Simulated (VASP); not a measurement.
# TePb2Se (R-3m) in VASP: a series of runs

TePb2Se is run at these levels: r2SCAN; tasks: single point.

All numbers are computed with VASP 6.6.1; they aren't measurements. Logs are shortened: lines on timing, memory, paths and dates and some standing lists are left out, and cuts for length are marked.

### 1 The cell of the first run

It takes space group R-3m (No. 166, trigonal). Conventional cell: a = 4.404 Å, b = 4.404 Å, c = 21.532 Å, α = 90.00°, β = 90.00°, γ = 120.00°. Te (site symmetry -3m) has 6 Pb at 3.18 Å within 4.2 Å. Within 4.0 Å of Pb (site symmetry 3m) lie 3 Se at 3.05 Å and 3 Te at 3.18 Å. Within 4.0 Å of Se (site symmetry -3m) lie 6 Pb at 3.05 Å.

### 2 Single point, r2SCAN (30.14 Å³/atom)

The input, POSCAR:

```
TePb2Se
1.0
    2.2021174901      1.2713931257      7.1774234893
   -2.2021174901      1.2713931257      7.1774234893
    0.0000000000     -2.5427862514      7.1774234893
Te Pb Se
1 2 1
Direct
    0.5000000000      0.5000000000      0.5000000000
    0.7444736060      0.7444736060      0.7444736060
    0.2555263940      0.2555263940      0.2555263940
    0.0000000000      0.0000000000      0.0000000000
```

The input, INCAR.step1:

```
PREC = Accurate
ENCUT = 520
ISMEAR = 0
SIGMA = 0.02
LREAL = F
LASPH = T
NELM = 80
NBANDS = 28
GGA = PE
ALGO = Normal
EDIFF = 1E-4
LWAVE = T
LCHARG = F
```

The input, INCAR.step2:

```
PREC = Accurate
ENCUT = 520
EDIFF = 1E-6
ISMEAR = 0
SIGMA = 0.02
LREAL = F
LASPH = T
NELM = 80
ALGO = Normal
ISIF = 2
LWAVE = F
LCHARG = T
METAGGA = R2SCAN
LMIXTAU = T
LELF = T
LVHAR = T
NBANDS = 28
ISTART = 1
```

The input, KPOINTS:

```
regular mesh
0
Gamma
  9 9 9
```

Potentials or basis: VASP PAW PBE potentials, release 64 (Te, Pb_d, Se).

Launch:

```
> cat potpaw_PBE.64/Te/POTCAR potpaw_PBE.64/Pb_d/POTCAR potpaw_PBE.64/Se/POTCAR > POTCAR
> cp INCAR.step1 INCAR
> mpirun -np 1 vasp_std > vasp.out
> cp INCAR.step2 INCAR
> mpirun -np 1 vasp_std > vasp.out
```

OUTCAR:

```text
PREC = Accurate
   ENCUT = 520
   EDIFF = 1E-6
   ISMEAR = 0
   LREAL = F
   LASPH = T
   NELM = 80
   ISIF = 2
   METAGGA = R2SCAN
   ISTART = 1

 ion  position               nearest neighbor table
   1  0.500  0.500  0.500-   3 3.18   3 3.18   2 3.18   2 3.18   3 3.18   2 3.18
   2  0.744  0.744  0.744-   4 3.05   4 3.05   4 3.05   1 3.18   1 3.18   1 3.18
   3  0.256  0.256  0.256-   4 3.05   4 3.05   4 3.05   1 3.18   1 3.18   1 3.18
   4  0.000  0.000  0.000-   2 3.05   2 3.05   3 3.05   3 3.05   2 3.05   3 3.05

  LATTYP: Found a trigonal (rhomboedric) cell.
 ALAT       =     7.6145367466
 COS(alpha) =     0.8327277131

  Lattice vectors:

 A1 = (   2.2021174901,   1.2713931257,   7.1774234893)
 A2 = (  -2.2021174901,   1.2713931257,   7.1774234893)
 A3 = (   0.0000000000,  -2.5427862514,   7.1774234893)

Analysis of symmetry for initial positions (statically):
=====================================================================
 Subroutine PRICEL returns:
 Original cell was already a primitive cell.

 Routine SETGRP: Setting up the symmetry group for a
 trigonal (rhombohedral) supercell.

 Subroutine GETGRP returns: Found 12 space group operations
 (whereof 12 operations were pure point group operations)
 out of a pool of 12 trial point group operations.

The static configuration has the point symmetry D_3d.

Analysis of symmetry for dynamics (positions and initial velocities):
=====================================================================
 Subroutine PRICEL returns:
 Original cell was already a primitive cell.

 Routine SETGRP: Setting up the symmetry group for a
 trigonal (rhombohedral) supercell.

 Subroutine GETGRP returns: Found 12 space group operations
 (whereof 12 operations were pure point group operations)
 out of a pool of 12 trial point group operations.

The dynamic configuration has the point symmetry D_3d.

 Subroutine INISYM returns: Found 12 space group operations
 (whereof 12 operations are pure point group operations),
 and found     1 'primitive' translations

----------------------------------------------------------------------------------------

                                     Primitive cell

  volume of cell :     120.5703

  direct lattice vectors                    reciprocal lattice vectors
     2.202117490  1.271393126  7.177423489     0.227054189  0.131089797  0.046441921
    -2.202117490  1.271393126  7.177423489    -0.227054189  0.131089797  0.046441921
     0.000000000 -2.542786251  7.177423489     0.000000000 -0.262179594  0.046441921

  length of vectors
     7.614536747  7.614536747  7.614536747     0.266261134  0.266261134  0.266261134

  position of ions in fractional coordinates (direct lattice)
     0.500000000  0.500000000  0.500000000
     0.744473606  0.744473606  0.744473606
     0.255526394  0.255526394  0.255526394
     0.000000000  0.000000000  0.000000000

  ion indices of the primitive-cell ions
   primitive index   ion index
                 1           1
                 2           2
                 3           3
                 4           4

----------------------------------------------------------------------------------------

 KPOINTS: regular mesh

Automatic generation of k-mesh.
 Grid dimensions read from file:
 generate k-points for:    9    9    9

 Generating k-lattice:

  Cartesian coordinates                     Fractional coordinates (reciprocal lattice)
     0.025228243  0.014565533  0.005160213     0.111111111  0.000000000  0.000000000
    -0.025228243  0.014565533  0.005160213     0.000000000  0.111111111  0.000000000
     0.000000000 -0.029131066  0.005160213     0.000000000  0.000000000  0.111111111

  Length of vectors
     0.029584570  0.029584570  0.029584570

  Shift w.r.t. Gamma in fractional coordinates (k-lattice)
     0.000000000  0.000000000  0.000000000

 Subroutine IBZKPT returns following result:
 ===========================================

 Found     85 irreducible k-points:

 Following reciprocal coordinates:
            Coordinates               Weight
  0.000000  0.000000  0.000000      1.000000
  0.111111  0.000000 -0.000000      6.000000
  0.222222  0.000000 -0.000000      6.000000
  0.333333  0.000000  0.000000      6.000000
  0.444444  0.000000 -0.000000      6.000000
  0.111111  0.111111 -0.000000      6.000000
[... 16 lines left out ...]
 -0.333333  0.333333  0.000000      6.000000
  0.444444  0.444444 -0.000000      6.000000
 [... further k-points ...]
   k-points           NKPTS =     85   k-points in BZ     NKDIM =     85   number of bands    NBANDS=     28
   number of dos      NEDOS =    301   number of ions     NIONS =      4
   total plane-waves  NPLWV = 216000
   dimension x,y,z NGX =    60 NGY =   60 NGZ =   60
   dimension x,y,z NGXF=   120 NGYF=  120 NGZF=  120
   ions per type =               1   2   1
   NGX,Y,Z   is equivalent  to a cutoff of  13.10, 13.10, 13.10 a.u.
   NGXF,Y,Z  is equivalent  to a cutoff of  26.20, 26.20, 26.20 a.u.
 SYSTEM =  unknown system
   PREC   = accura    normal or accurate (medium, high low for compatibility)
   ISTART =      1    job   : 0-new  1-cont  2-samecut
   ICHARG =      0    charge: 1-file 2-atom 10-const
   ISPIN  =      1    spin polarized calculation?
   LNONCOLLINEAR =      F non collinear calculations
   LSORBIT =      F    spin-orbit coupling
   LASPH  =      T    aspherical Exc in radial PAW
   ENCUT  =  520.0 eV  38.22 Ry    6.18 a.u.  14.16 14.16 14.16*2*pi/ulx,y,z
   NELM   =     80;   NELMIN=  2; NELMDL=  0     # of ELM steps
   EDIFF  = 0.1E-05   stopping-criterion for ELM
   LREAL  =      F    real-space projection
   EDIFFG = 0.1E-04   stopping-criterion for IOM
   NSW    =      0    number of steps for IOM
   IBRION =     -1    ionic relax: 0-MD 1-quasi-New 2-CG
   NFREE  =      0    steps in history (QN), initial steepest desc. (CG)
   ISIF   =      2    stress and relaxation
   ISYM   =      2    0-nonsym 1-usesym 2-fastsym
   POTIM  = 0.5000    time-step for ionic-motion
   TEBEG  =    0.0;   TEEND  =   0.0 temperature during run
   PSTRESS=    0.0 pullay stress
   NELECT =      40.0000    total number of electrons
   NUPDOWN=      -1.0000    fix difference up-down
   EMIN   =  10.00;   EMAX   =-10.00  energy-range for DOS
   EFERMI =   0.00;   METHOD = LEGACY
   ISMEAR =     0;   SIGMA  =   0.02  broadening in eV -4-tet -1-fermi 0-gaus
   EFERMI_NEDOS =   21; number of points for ismear=-14 and -15
   IALGO  =     38    algorithm
   IMIX   =      4    mixing-type and parameters
     AMIX     =   0.40;   BMIX     =  1.00
     AMIX_MAG =   1.60;   BMIX_MAG =  1.00
  volume/ion in A,a.u.               =      30.14       203.41
  Fermi-wavevector in a.u.,A,eV,Ry     =   1.133308  2.141642 17.475159  1.284388
  Thomas-Fermi vector in A             =   2.270011
   LORBIT       =      0    0 simple, 1 ext, 2 COOP (PROOUT), +10 PAW based schemes
   METAGGA = R2SCAN    functional components
   LHFCALC =     F    Hartree Fock is set to
   AEXX    =    0.0000 exact exchange contribution
   IVDW    =     0    specifies the selected vdW correction
   LEPSILON=     F    determine dielectric tensor
   LRPA    =     F    only Hartree local field effects (RPA)
 non-spin polarized calculation
 Gauss-broadening in eV      SIGMA  =   0.02
  energy-cutoff  :      520.00
  volume of cell :      120.57
 maximum number of plane-waves:      3267
 NGX is ok and might be reduce to    60
   NGX = 29   NGY = 29   NGZ = 29

 number of electron      40.0000004 magnetization

 Free energy of the ion-electron system (eV)
  ---------------------------------------------------
  ext. energy  EPLUGINS =         0.00000000
  ---------------------------------------------------
  free energy    TOTEN  =      -154.53543156 eV

  energy without entropy =     -154.53543156  energy(sigma->0) =     -154.53543156

 E-fermi :   5.7983     XC(G=0): -10.1051

 val. band max:        5.6918699845   @ k =   0.0000   0.0000   0.0000
 cond. band min:       6.4765553474   @ k =   0.0000   0.0000   0.0000
 fundamental gap:      0.7846853628
 Fermi energy:         5.7983390173

 k-point     1 :       0.0000    0.0000    0.0000
  band No.  band energies     occupation
      1     -11.8254      2.00000
      2     -11.8254      2.00000
      3     -11.8009      2.00000
      4     -11.8009      2.00000
      5     -11.7936      2.00000
      6     -11.7936      2.00000
[... 20 lines left out ...]
     27      12.0877      0.00000
     28      12.1422      0.00000

 k-point     2 :       0.1111    0.0000   -0.0000
  band No.  band energies     occupation
      1     -11.8342      2.00000
      2     -11.8222      2.00000
      3     -11.8050      2.00000
      4     -11.8013      2.00000
      5     -11.7949      2.00000
      6     -11.7904      2.00000
[... 20 lines left out ...]
     27      11.7081      0.00000
     28      12.4790      0.00000

 k-point     3 :       0.2222    0.0000   -0.0000
  band No.  band energies     occupation
      1     -11.8560      2.00000
      2     -11.8173      2.00000
      3     -11.8153      2.00000
      4     -11.8017      2.00000
      5     -11.7971      2.00000
      6     -11.7845      2.00000
[... 20 lines left out ...]
     27      11.2857      0.00000
     28      13.3151      0.00000

 k-point     4 :       0.3333    0.0000    0.0000
  band No.  band energies     occupation
      1     -11.8780      2.00000
      2     -11.8350      2.00000
      3     -11.8113      2.00000
      4     -11.7997      2.00000
      5     -11.7989      2.00000
      6     -11.7849      2.00000
[... 578 lines left out ...]
     27      11.7888      0.00000
     28      13.0168      0.00000

 k-point    23 :      -0.3333    0.3333    0.0000
  band No.  band energies     occupation
      1     -11.8916      2.00000
      2     -11.8542      2.00000
      3     -11.8126      2.00000
      4     -11.8018      2.00000
      5     -11.7878      2.00000
      6     -11.7841      2.00000
[... 20 lines left out ...]
     27      12.4539      0.00000
     28      13.1089      0.00000

 k-point    24 :       0.4444    0.4444   -0.0000
  band No.  band energies     occupation
      1     -11.9199      2.00000
      2     -11.8264      2.00000
      3     -11.8226      2.00000
      4     -11.8090      2.00000
      5     -11.7907      2.00000
      6     -11.7840      2.00000
[... 20 lines left out ...]
     27      12.3666      0.00000
     28      14.5384      0.00000

 [... further k-points ...]

------------------------ aborting loop because EDIFF is reached ----------------------------------------

  FORCE on cell =-STRESS in cart. coord.  units (eV):
  Direction    XX          YY          ZZ          XY          YZ          ZX
  --------------------------------------------------------------------------------------
  -------------------------------------------------------------------------------------
  Total        2.4796295      2.4796295      2.4764992      0.0000000      0.0000000      0.0000000
  in kB       32.9501362     32.9501362     32.9085389      0.0000000      0.0000000      0.0000000
  external PRESSURE =      32.9362704 kB  Pullay stress =       0.0000000 kB

 VOLUME and BASIS-vectors are now :
 -----------------------------------------------------------------------------
  energy-cutoff  :      520.00
  volume of cell :      120.57
      direct lattice vectors                 reciprocal lattice vectors
     2.202117490  1.271393126  7.177423489     0.227054189  0.131089797  0.046441921
    -2.202117490  1.271393126  7.177423489    -0.227054189  0.131089797  0.046441921
     0.000000000 -2.542786251  7.177423489     0.000000000 -0.262179594  0.046441921

 POSITION                                       TOTAL-FORCE (eV/Angst)
 -----------------------------------------------------------------------------------
      0.00000      0.00000     10.76614         0.000000     -0.000000     -0.000000
      0.00000      0.00000     16.03021         0.000000      0.000000      0.000529
      0.00000      0.00000      5.50206         0.000000     -0.000000     -0.000529
      0.00000      0.00000      0.00000         0.000000     -0.000000      0.000000
 -----------------------------------------------------------------------------------
    total drift:                               -0.000000     -0.000000      0.000000

  FREE ENERGIE OF THE ION-ELECTRON SYSTEM (eV)
  ---------------------------------------------------
  free  energy   TOTEN  =      -154.5354315645 eV

  energy  without entropy=     -154.5354315645  energy(sigma->0) =     -154.53543156
```

Run time: 28 min. Hardware: 1 thread of AMD EPYC 9R45 (Zen 5), shared host; peak memory 0.71 GiB.

Results:

| Quantity | Value |
| --- | --- |
| Free energy | -154.5354 eV |
| Pressure | 3.3 GPa |
| Band gap on the k mesh | 0.78 eV |

Caveat: the cell stands under pressure; the PAW data sets were made with another functional, which shifts forces and pressure a little; spin-orbit coupling is left out, which moves the levels of the heavy elements; an odd mesh through Γ misses points on the zone boundary, where band edges can lie.

### 3 Single point, r2SCAN (31.10 Å³/atom)

This run uses another cell than the first one, of 31.10 Å³/atom.

The input, POSCAR:

```
TePb2Se
1.0
    2.2248373345      1.2845104340      7.2559937075
   -2.2248373345      1.2845104340      7.2559937075
    0.0000000000     -2.5690208680      7.2559937075
Te Pb Se
1 2 1
Direct
    0.5000000000      0.5000000000      0.5000000000
    0.7445470314      0.7445470314      0.7445470314
    0.2554529686      0.2554529686      0.2554529686
    0.0000000000      0.0000000000      0.0000000000
```

The input, INCAR.step1:

```
  PREC = Accurate
  ENCUT = 520
  ISMEAR = 0
  SIGMA = 0.02
  LREAL = F
  LASPH = T
  NELM = 60
  NBANDS = 28
  GGA = PE
  ALGO = Normal
  EDIFF = 1E-4
  LWAVE = T
  LCHARG = F
```

The input, INCAR.step2:

```
  PREC = Accurate
  ENCUT = 520
  EDIFF = 1E-7
  ISMEAR = 0
  SIGMA = 0.02
  LREAL = F
  LASPH = T
  NELM = 60
  ALGO = Normal
  ISIF = 2
  LWAVE = F
  LCHARG = F
  METAGGA = R2SCAN
  LMIXTAU = T
  NBANDS = 28
  ISTART = 1
```

The input, KPOINTS:

```
Automatic mesh
0
Gamma
  9 9 9
```

Potentials or basis: VASP PAW PBE potentials, release 64 (Te, Pb_d, Se).

Launch:

```
> cat potpaw_PBE.64/Te/POTCAR potpaw_PBE.64/Pb_d/POTCAR potpaw_PBE.64/Se/POTCAR > POTCAR
> cp INCAR.step1 INCAR
> mpirun -np 1 vasp_std > vasp.out
> cp INCAR.step2 INCAR
> mpirun -np 1 vasp_std > vasp.out
```

OUTCAR:

```text
PREC = Accurate
   ENCUT = 520
   EDIFF = 1E-7
   ISMEAR = 0
   LREAL = F
   LASPH = T
   NELM = 60
   ISIF = 2
   METAGGA = R2SCAN
   ISTART = 1

 ion  position               nearest neighbor table
   1  0.500  0.500  0.500-   3 3.21   3 3.21   2 3.21   2 3.21   3 3.21   2 3.21
   2  0.745  0.745  0.745-   4 3.08   4 3.08   4 3.08   1 3.21   1 3.21   1 3.21
   3  0.255  0.255  0.255-   4 3.08   4 3.08   4 3.08   1 3.21   1 3.21   1 3.21
   4  0.000  0.000  0.000-   2 3.08   2 3.08   3 3.08   3 3.08   2 3.08   3 3.08

  LATTYP: Found a trigonal (rhomboedric) cell.
 ALAT       =     7.6973575273
 COS(alpha) =     0.8329127910

  Lattice vectors:

 A1 = (   2.2248373345,   1.2845104340,   7.2559937075)
 A2 = (  -2.2248373345,   1.2845104340,   7.2559937075)
 A3 = (   0.0000000000,  -2.5690208680,   7.2559937075)

Analysis of symmetry for initial positions (statically):
=====================================================================
 Subroutine PRICEL returns:
 Original cell was already a primitive cell.

 Routine SETGRP: Setting up the symmetry group for a
[... 170 lines left out ...]

  energy without entropy =     -154.59371119  energy(sigma->0) =     -154.59371119

 E-fermi :   5.3774     XC(G=0):  -9.9499

 val. band max:        5.2564351939   @ k =   0.0000   0.0000   0.0000
 cond. band min:       6.1278080041   @ k =   0.0000   0.0000   0.0000
 fundamental gap:      0.8713728102
 Fermi energy:         5.3774097882

 k-point     1 :       0.0000    0.0000    0.0000
  band No.  band energies     occupation
      1     -12.1769      2.00000
      2     -12.1769      2.00000
      3     -12.1560      2.00000
      4     -12.1560      2.00000
      5     -12.1509      2.00000
      6     -12.1509      2.00000
[... 733 lines left out ...]
     27      11.8061      0.00000
     28      14.0723      0.00000

 [... further k-points ...]

------------------------ aborting loop because EDIFF is reached ----------------------------------------

  FORCE on cell =-STRESS in cart. coord.  units (eV):
  Direction    XX          YY          ZZ          XY          YZ          ZX
  --------------------------------------------------------------------------------------
  -------------------------------------------------------------------------------------
  Total        1.1725685      1.1725685      1.1697177      0.0000000     -0.0000000      0.0000000
  in kB       15.0995765     15.0995765     15.0628657      0.0000000     -0.0000000      0.0000000
  external PRESSURE =      15.0873396 kB  Pullay stress =       0.0000000 kB

 VOLUME and BASIS-vectors are now :
 -----------------------------------------------------------------------------
  energy-cutoff  :      520.00
  volume of cell :      124.42
      direct lattice vectors                 reciprocal lattice vectors
     2.224837335  1.284510434  7.255993708     0.224735531  0.129751119  0.045939033
    -2.224837335  1.284510434  7.255993708    -0.224735531  0.129751119  0.045939033
     0.000000000 -2.569020868  7.255993708     0.000000000 -0.259502239  0.045939033

 POSITION                                       TOTAL-FORCE (eV/Angst)
 -----------------------------------------------------------------------------------
      0.00000      0.00000     10.88399        -0.000000      0.000000     -0.000000
      0.00000      0.00000     16.20729         0.000000     -0.000000      0.000067
      0.00000      0.00000      5.56070         0.000000     -0.000000     -0.000067
      0.00000      0.00000      0.00000         0.000000     -0.000000      0.000000
 -----------------------------------------------------------------------------------
    total drift:                               -0.000000     -0.000000     -0.000000

  FREE ENERGIE OF THE ION-ELECTRON SYSTEM (eV)
  ---------------------------------------------------
  free  energy   TOTEN  =      -154.5937111851 eV

  energy  without entropy=     -154.5937111851  energy(sigma->0) =     -154.59371119
```

OUTCAR.step1:

```text
PREC = Accurate
   ENCUT = 520
   ISMEAR = 0
   LREAL = F
[... 974 lines left out ...]
      0.00000      0.00000     10.88399         0.000000      0.000000      0.000000
      0.00000      0.00000     16.20729        -0.000000      0.000000      0.000977
      0.00000      0.00000      5.56070        -0.000000     -0.000000     -0.000977
      0.00000      0.00000      0.00000        -0.000000     -0.000000      0.000000
 -----------------------------------------------------------------------------------
    total drift:                               -0.000000     -0.000000     -0.000000

  FREE ENERGIE OF THE ION-ELECTRON SYSTEM (eV)
  ---------------------------------------------------
  free  energy   TOTEN  =       -15.6511224021 eV

  energy  without entropy=      -15.6511224021  energy(sigma->0) =      -15.65112240
```

Wall time 34 min (1 thread of AMD EPYC 9R45 (Zen 5), shared host); peak memory 0.71 GiB.

Results:

- Free energy: -154.5937 eV
- Pressure: 1.5 GPa
- Band gap on the k mesh: 0.87 eV

Levels at points of the mesh, in eV from the valence-band top:
```csv
k point,band 18,band 19,band 20,band 21,band 22,band 23
"(0.00, 0.00, 0.00)",-1.02,-1.02,0.00,0.87,1.65,1.65
```

Caveat: the PAW data sets were made with another functional, which shifts forces and pressure a little; spin-orbit coupling is left out, which moves the levels of the heavy elements; an odd mesh through Γ misses points on the zone boundary, where band edges can lie.
